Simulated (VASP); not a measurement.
# YCu (Pm-3m) in VASP: further runs

The runs below take YCu through relaxation of cell and atoms, with PBEsol.

All numbers are computed with VASP 6.6.1; they aren't measurements. Logs are shortened: lines on timing, memory, paths and dates and some standing lists are left out, and cuts for length are marked.

### 1 The cell of the first run

The structure is cubic, space group Pm-3m (No. 221). Conventional cell: a = 3.425 Å, b = 3.425 Å, c = 3.425 Å, α = 90.00°, β = 90.00°, γ = 90.00°. Within 3.9 Å of Y (site symmetry m-3m) lie 8 Cu at 2.97 Å and 6 Y at 3.43 Å. Within 3.9 Å of Cu (site symmetry m-3m) lie 8 Y at 2.97 Å and 6 Cu at 3.43 Å.

### 2 Relaxation of cell and atoms, PBEsol, target pressure 1 GPa, at which the enthalpy is minimised

Contents of INCAR:

```
SYSTEM = YCu
PREC = Accurate
ENCUT = 600
EDIFF = 1E-7
ISMEAR = -1
SIGMA = 0.1
LREAL = .FALSE.
LASPH = .TRUE.
NELM = 60
ALGO = Normal
ISIF = 3
LWAVE = .FALSE.
LCHARG = .FALSE.
GGA = PS
IBRION = 2
NSW = 100
EDIFFG = -0.002
PSTRESS = 10.0
```

Contents of KPOINTS:

```
regular mesh
0
G
  14 14 14
  0 0 0
```

Contents of POSCAR:

```
YCu
1.0
    3.4252437701      0.0000000000      0.0000000000
    0.0000000000      3.4252437701      0.0000000000
    0.0000000000      0.0000000000      3.4252437701
Y Cu
1 1
Direct
    0.0000000000      0.0000000000      0.0000000000
    0.5000000000      0.5000000000      0.5000000000
```

Potentials or basis: VASP PAW PBE potentials, release 64 (Y_sv, Cu).

On the command line:

```bash
cat potpaw_PBE.64/Y_sv/POTCAR potpaw_PBE.64/Cu/POTCAR > POTCAR
mpirun -np 1 vasp_std > vasp.out
```

OUTCAR:

```text
SYSTEM = YCu
   PREC = Accurate
   ENCUT = 600
   EDIFF = 1E-7
   ISMEAR = -1
   LREAL = .FALSE.
   LASPH = .TRUE.
   NELM = 60
   ISIF = 3
   GGA = PS
   IBRION = 2
   NSW = 100
   EDIFFG = -0.002
   PSTRESS = 10.0

 ion  position               nearest neighbor table
   1  0.000  0.000  0.000-   2 2.97   2 2.97   2 2.97   2 2.97   2 2.97   2 2.97   2 2.97   2 2.97

   2  0.500  0.500  0.500-   1 2.97   1 2.97   1 2.97   1 2.97   1 2.97   1 2.97   1 2.97   1 2.97

  LATTYP: Found a simple cubic cell.
 ALAT       =     3.4252437701

  Lattice vectors:

 A1 = (   3.4252437701,   0.0000000000,   0.0000000000)
 A2 = (   0.0000000000,   3.4252437701,   0.0000000000)
 A3 = (   0.0000000000,   0.0000000000,   3.4252437701)

Analysis of symmetry for initial positions (statically):
=====================================================================
 Subroutine PRICEL returns:
 Original cell was already a primitive cell.

 Routine SETGRP: Setting up the symmetry group for a
 simple cubic supercell.

 Subroutine GETGRP returns: Found 48 space group operations
 (whereof 48 operations were pure point group operations)
 out of a pool of 48 trial point group operations.

The static configuration has the point symmetry O_h .

Analysis of symmetry for dynamics (positions and initial velocities):
=====================================================================
 Subroutine PRICEL returns:
 Original cell was already a primitive cell.

 Routine SETGRP: Setting up the symmetry group for a
 simple cubic supercell.

 Subroutine GETGRP returns: Found 48 space group operations
 (whereof 48 operations were pure point group operations)
 out of a pool of 48 trial point group operations.

The dynamic configuration has the point symmetry O_h .

 Subroutine INISYM returns: Found 48 space group operations
 (whereof 48 operations are pure point group operations),
 and found     1 'primitive' translations

----------------------------------------------------------------------------------------

                                     Primitive cell

  volume of cell :      40.1860

  direct lattice vectors                    reciprocal lattice vectors
     3.425243770  0.000000000  0.000000000     0.291950024  0.000000000  0.000000000
     0.000000000  3.425243770  0.000000000     0.000000000  0.291950024  0.000000000
     0.000000000  0.000000000  3.425243770     0.000000000  0.000000000  0.291950024

  length of vectors
     3.425243770  3.425243770  3.425243770     0.291950024  0.291950024  0.291950024

  position of ions in fractional coordinates (direct lattice)
     0.000000000  0.000000000  0.000000000
     0.500000000  0.500000000  0.500000000

  ion indices of the primitive-cell ions
   primitive index   ion index
                 1           1
                 2           2

----------------------------------------------------------------------------------------

 KPOINTS: regular mesh

Automatic generation of k-mesh.
 Grid dimensions read from file:
 generate k-points for:   14   14   14

 Generating k-lattice:

  Cartesian coordinates                     Fractional coordinates (reciprocal lattice)
     0.020853573  0.000000000  0.000000000     0.071428571  0.000000000  0.000000000
     0.000000000  0.020853573  0.000000000     0.000000000  0.071428571  0.000000000
     0.000000000  0.000000000  0.020853573     0.000000000  0.000000000  0.071428571

  Length of vectors
     0.020853573  0.020853573  0.020853573

  Shift w.r.t. Gamma in fractional coordinates (k-lattice)
     0.000000000  0.000000000  0.000000000

 Subroutine IBZKPT returns following result:
 ===========================================

 Found    120 irreducible k-points:

 Following reciprocal coordinates:
            Coordinates               Weight
  0.000000  0.000000  0.000000      1.000000
  0.071429  0.000000  0.000000      6.000000
  0.142857  0.000000  0.000000      6.000000
  0.214286  0.000000  0.000000      6.000000
  0.285714  0.000000  0.000000      6.000000
  0.357143  0.000000  0.000000      6.000000
[... 16 lines left out ...]
  0.285714  0.214286  0.000000     24.000000
  0.357143  0.214286  0.000000     24.000000
 [... further k-points ...]
   k-points           NKPTS =    120   k-points in BZ     NKDIM =    120   number of bands    NBANDS=     15
   number of dos      NEDOS =    301   number of ions     NIONS =      2
   total plane-waves  NPLWV =  21952
   dimension x,y,z NGX =    28 NGY =   28 NGZ =   28
   dimension x,y,z NGXF=    56 NGYF=   56 NGZF=   56
   ions per type =               1   1
   NGX,Y,Z   is equivalent  to a cutoff of  13.59, 13.59, 13.59 a.u.
   NGXF,Y,Z  is equivalent  to a cutoff of  27.18, 27.18, 27.18 a.u.
 SYSTEM =  YCu
   PREC   = accura    normal or accurate (medium, high low for compatibility)
   ISTART =      0    job   : 0-new  1-cont  2-samecut
   ICHARG =      2    charge: 1-file 2-atom 10-const
   ISPIN  =      1    spin polarized calculation?
   LNONCOLLINEAR =      F non collinear calculations
   LSORBIT =      F    spin-orbit coupling
   LASPH  =      T    aspherical Exc in radial PAW
   ENCUT  =  600.0 eV  44.10 Ry    6.64 a.u.   6.84  6.84  6.84*2*pi/ulx,y,z
   NELM   =     60;   NELMIN=  2; NELMDL= -5     # of ELM steps
   EDIFF  = 0.1E-06   stopping-criterion for ELM
   LREAL  =      F    real-space projection
   EDIFFG = -.2E-02   stopping-criterion for IOM
   NSW    =    100    number of steps for IOM
   IBRION =      2    ionic relax: 0-MD 1-quasi-New 2-CG
   NFREE  =      1    steps in history (QN), initial steepest desc. (CG)
   ISIF   =      3    stress and relaxation
   ISYM   =      2    0-nonsym 1-usesym 2-fastsym
   POTIM  = 0.5000    time-step for ionic-motion
   TEBEG  =    0.0;   TEEND  =   0.0 temperature during run
   PSTRESS=   10.0 pullay stress
   NELECT =      22.0000    total number of electrons
   NUPDOWN=      -1.0000    fix difference up-down
   EMIN   =  10.00;   EMAX   =-10.00  energy-range for DOS
   EFERMI =   0.00;   METHOD = LEGACY
   ISMEAR =    -1;   SIGMA  =   0.10  broadening in eV -4-tet -1-fermi 0-gaus
   EFERMI_NEDOS =   21; number of points for ismear=-14 and -15
   IALGO  =     38    algorithm
   IMIX   =      4    mixing-type and parameters
     AMIX     =   0.40;   BMIX     =  1.00
     AMIX_MAG =   1.60;   BMIX_MAG =  1.00
  volume/ion in A,a.u.               =      20.09       135.59
  Fermi-wavevector in a.u.,A,eV,Ry     =   1.339237  2.530792 24.402822  1.793557
  Thomas-Fermi vector in A             =   2.467645
   LORBIT       =      0    0 simple, 1 ext, 2 COOP (PROOUT), +10 PAW based schemes
   GGA     = PS    functional components
   LHFCALC =     F    Hartree Fock is set to
   AEXX    =    0.0000 exact exchange contribution
   IVDW    =     0    specifies the selected vdW correction
   LEPSILON=     F    determine dielectric tensor
   LRPA    =     F    only Hartree local field effects (RPA)
 conjugate gradient relaxation of ions
 non-spin polarized calculation
  energy-cutoff  :      600.00
  volume of cell :       40.19
 maximum number of plane-waves:      1376
 NGX is ok and might be reduce to    28
   NGX = 13   NGY = 13   NGZ = 13

--------------------------------------- Ionic step        1  -------------------------------------------

 number of electron      22.0000000 magnetization

 Free energy of the ion-electron system (eV)
  ---------------------------------------------------
  ext. energy  EPLUGINS =         0.00000000
  ---------------------------------------------------
  free energy    TOTEN  =       -11.59785537 eV

  energy without entropy =      -11.55538751  energy(sigma->0) =      -11.57662144

------------------------ aborting loop because EDIFF is reached ----------------------------------------

  FORCE on cell =-STRESS in cart. coord.  units (eV):
  Direction    XX          YY          ZZ          XY          YZ          ZX
  --------------------------------------------------------------------------------------
  -------------------------------------------------------------------------------------
  Total        0.0166414      0.0166414      0.0166414      0.0000000      0.0000000     -0.0000000
  in kB        0.6634759      0.6634759      0.6634759      0.0000000      0.0000000     -0.0000000
  external PRESSURE =      -9.3365241 kB  Pullay stress =      10.0000000 kB
[... 61 lines left out ...]
  enthalpy is  TOTEN    =       -11.3480954673 eV   P V=        0.2465944967

--------------------------------------- Ionic step        3  -------------------------------------------

 number of electron      21.9999995 magnetization

 Free energy of the ion-electron system (eV)
  ---------------------------------------------------
  ext. energy  EPLUGINS =         0.00000000
  ---------------------------------------------------
  free energy    TOTEN  =       -11.59631195 eV

  energy without entropy =      -11.55403349  energy(sigma->0) =      -11.57517272

 E-fermi :   4.9394     XC(G=0): -11.0393

 val. band max:        4.9357984434   @ k =   0.5000   0.5000   0.1429
 cond. band min:       4.9762898719   @ k =   0.4286   0.2857   0.2143
 fundamental gap:      0.0404914286
 Fermi energy:         4.9394426002

 k-point     1 :       0.0000    0.0000    0.0000
  band No.  band energies     occupation
      1     -37.5335      2.00000
      2     -17.3437      2.00000
      3     -17.3437      2.00000
      4     -17.3437      2.00000
      5      -1.7373      2.00000
      6       1.1581      2.00000
      7       1.1581      2.00000
      8       1.9455      2.00000
      9       1.9455      2.00000
     10       1.9455      2.00000
     11       5.3943      0.02095
     12       5.3943      0.02095
     13       9.9162      0.00000
     14       9.9162      0.00000
     15       9.9162      0.00000
[... 397 lines left out ...]
 k-point    24 :       0.3571    0.2143    0.0000
  band No.  band energies     occupation
      1     -37.4828      2.00000
      2     -17.7478      2.00000
      3     -17.5050      2.00000
      4     -17.2877      2.00000
      5       0.5528      2.00000
      6       1.4502      2.00000
      7       1.7508      2.00000
      8       1.7957      2.00000
      9       1.9187      2.00000
     10       2.0448      2.00000
     11       4.1785      1.99901
     12       5.7049      0.00095
     13       6.5531      0.00000
     14       7.5225      0.00000
     15       9.1503      0.00000

 [... further k-points ...]

------------------------ aborting loop because EDIFF is reached ----------------------------------------

  FORCE on cell =-STRESS in cart. coord.  units (eV):
  Direction    XX          YY          ZZ          XY          YZ          ZX
  --------------------------------------------------------------------------------------
  -------------------------------------------------------------------------------------
  Total        0.2469873      0.2469873      0.2469873      0.0000000     -0.0000000      0.0000000
  in kB        9.9619664      9.9619664      9.9619664      0.0000000     -0.0000000      0.0000000
  external PRESSURE =      -0.0380336 kB  Pullay stress =      10.0000000 kB
[... 17 lines left out ...]
  FREE ENERGIE OF THE ION-ELECTRON SYSTEM (eV)
  ---------------------------------------------------
  free  energy   TOTEN  =       -11.5963119501 eV

  energy  without entropy=      -11.5540334934  energy(sigma->0) =      -11.57517272

  enthalpy is  TOTEN    =       -11.3483816356 eV   P V=        0.2479303145

 reached required accuracy - stopping structural energy minimisation
```

It took 3.3 min on 1 thread of Intel Xeon Platinum 8259CL at 2.50GHz (Skylake/Cascade Lake), shared host; peak memory 0.27 GiB.

What came out:

```
Free energy                                                : -11.5963 eV
Relaxed volume                                             : 19.86 Å³/atom
Relaxed cell                                               : a = 3.412 Å, b = 3.412 Å, c = 3.412 Å, α = 90.00°, β = 90.00°, γ = 90.00°
Space group after relaxing (to 0.1 Å)                      : Pm-3m (No. 221)
Energy change on relaxing (the run minimises the enthalpy) : +0.8 meV/atom
Ionic steps                                                : 3
Pressure after relaxing                                    : 1.0 GPa
Band gap on the k mesh                                     : zero (bands 11 and 12 overlap by 2.48 eV)
```

Step by step:
```
step  energy change (eV)  largest force (eV/Å)  pressure (GPa)  volume (Å³)
   1              0.0000                0.0000            0.07        40.19
   2              0.0032                0.0000            1.43        39.51
   3              0.0015                0.0000            1.00        39.72
```

Final structure:
```yaml
crystal:
  lattice:
    - [3.41203, 0.00000, 0.00000]
    - [0.00000, 3.41203, 0.00000]
    - [0.00000, 0.00000, 3.41203]
  atoms:
    - { symbol: Y, position: [0.00000, 0.00000, 0.00000] }
    - { symbol: Cu, position: [0.50000, 0.50000, 0.50000] }
```

Caveat: the cell is relaxed towards a set pressure, so the run minimises the enthalpy, not the energy; the PAW data sets were made with another functional, which shifts forces and pressure a little.

[end of part 1 of 2]

The gap in the log of VASP goes by the Fermi energy; the results here count the filled bands.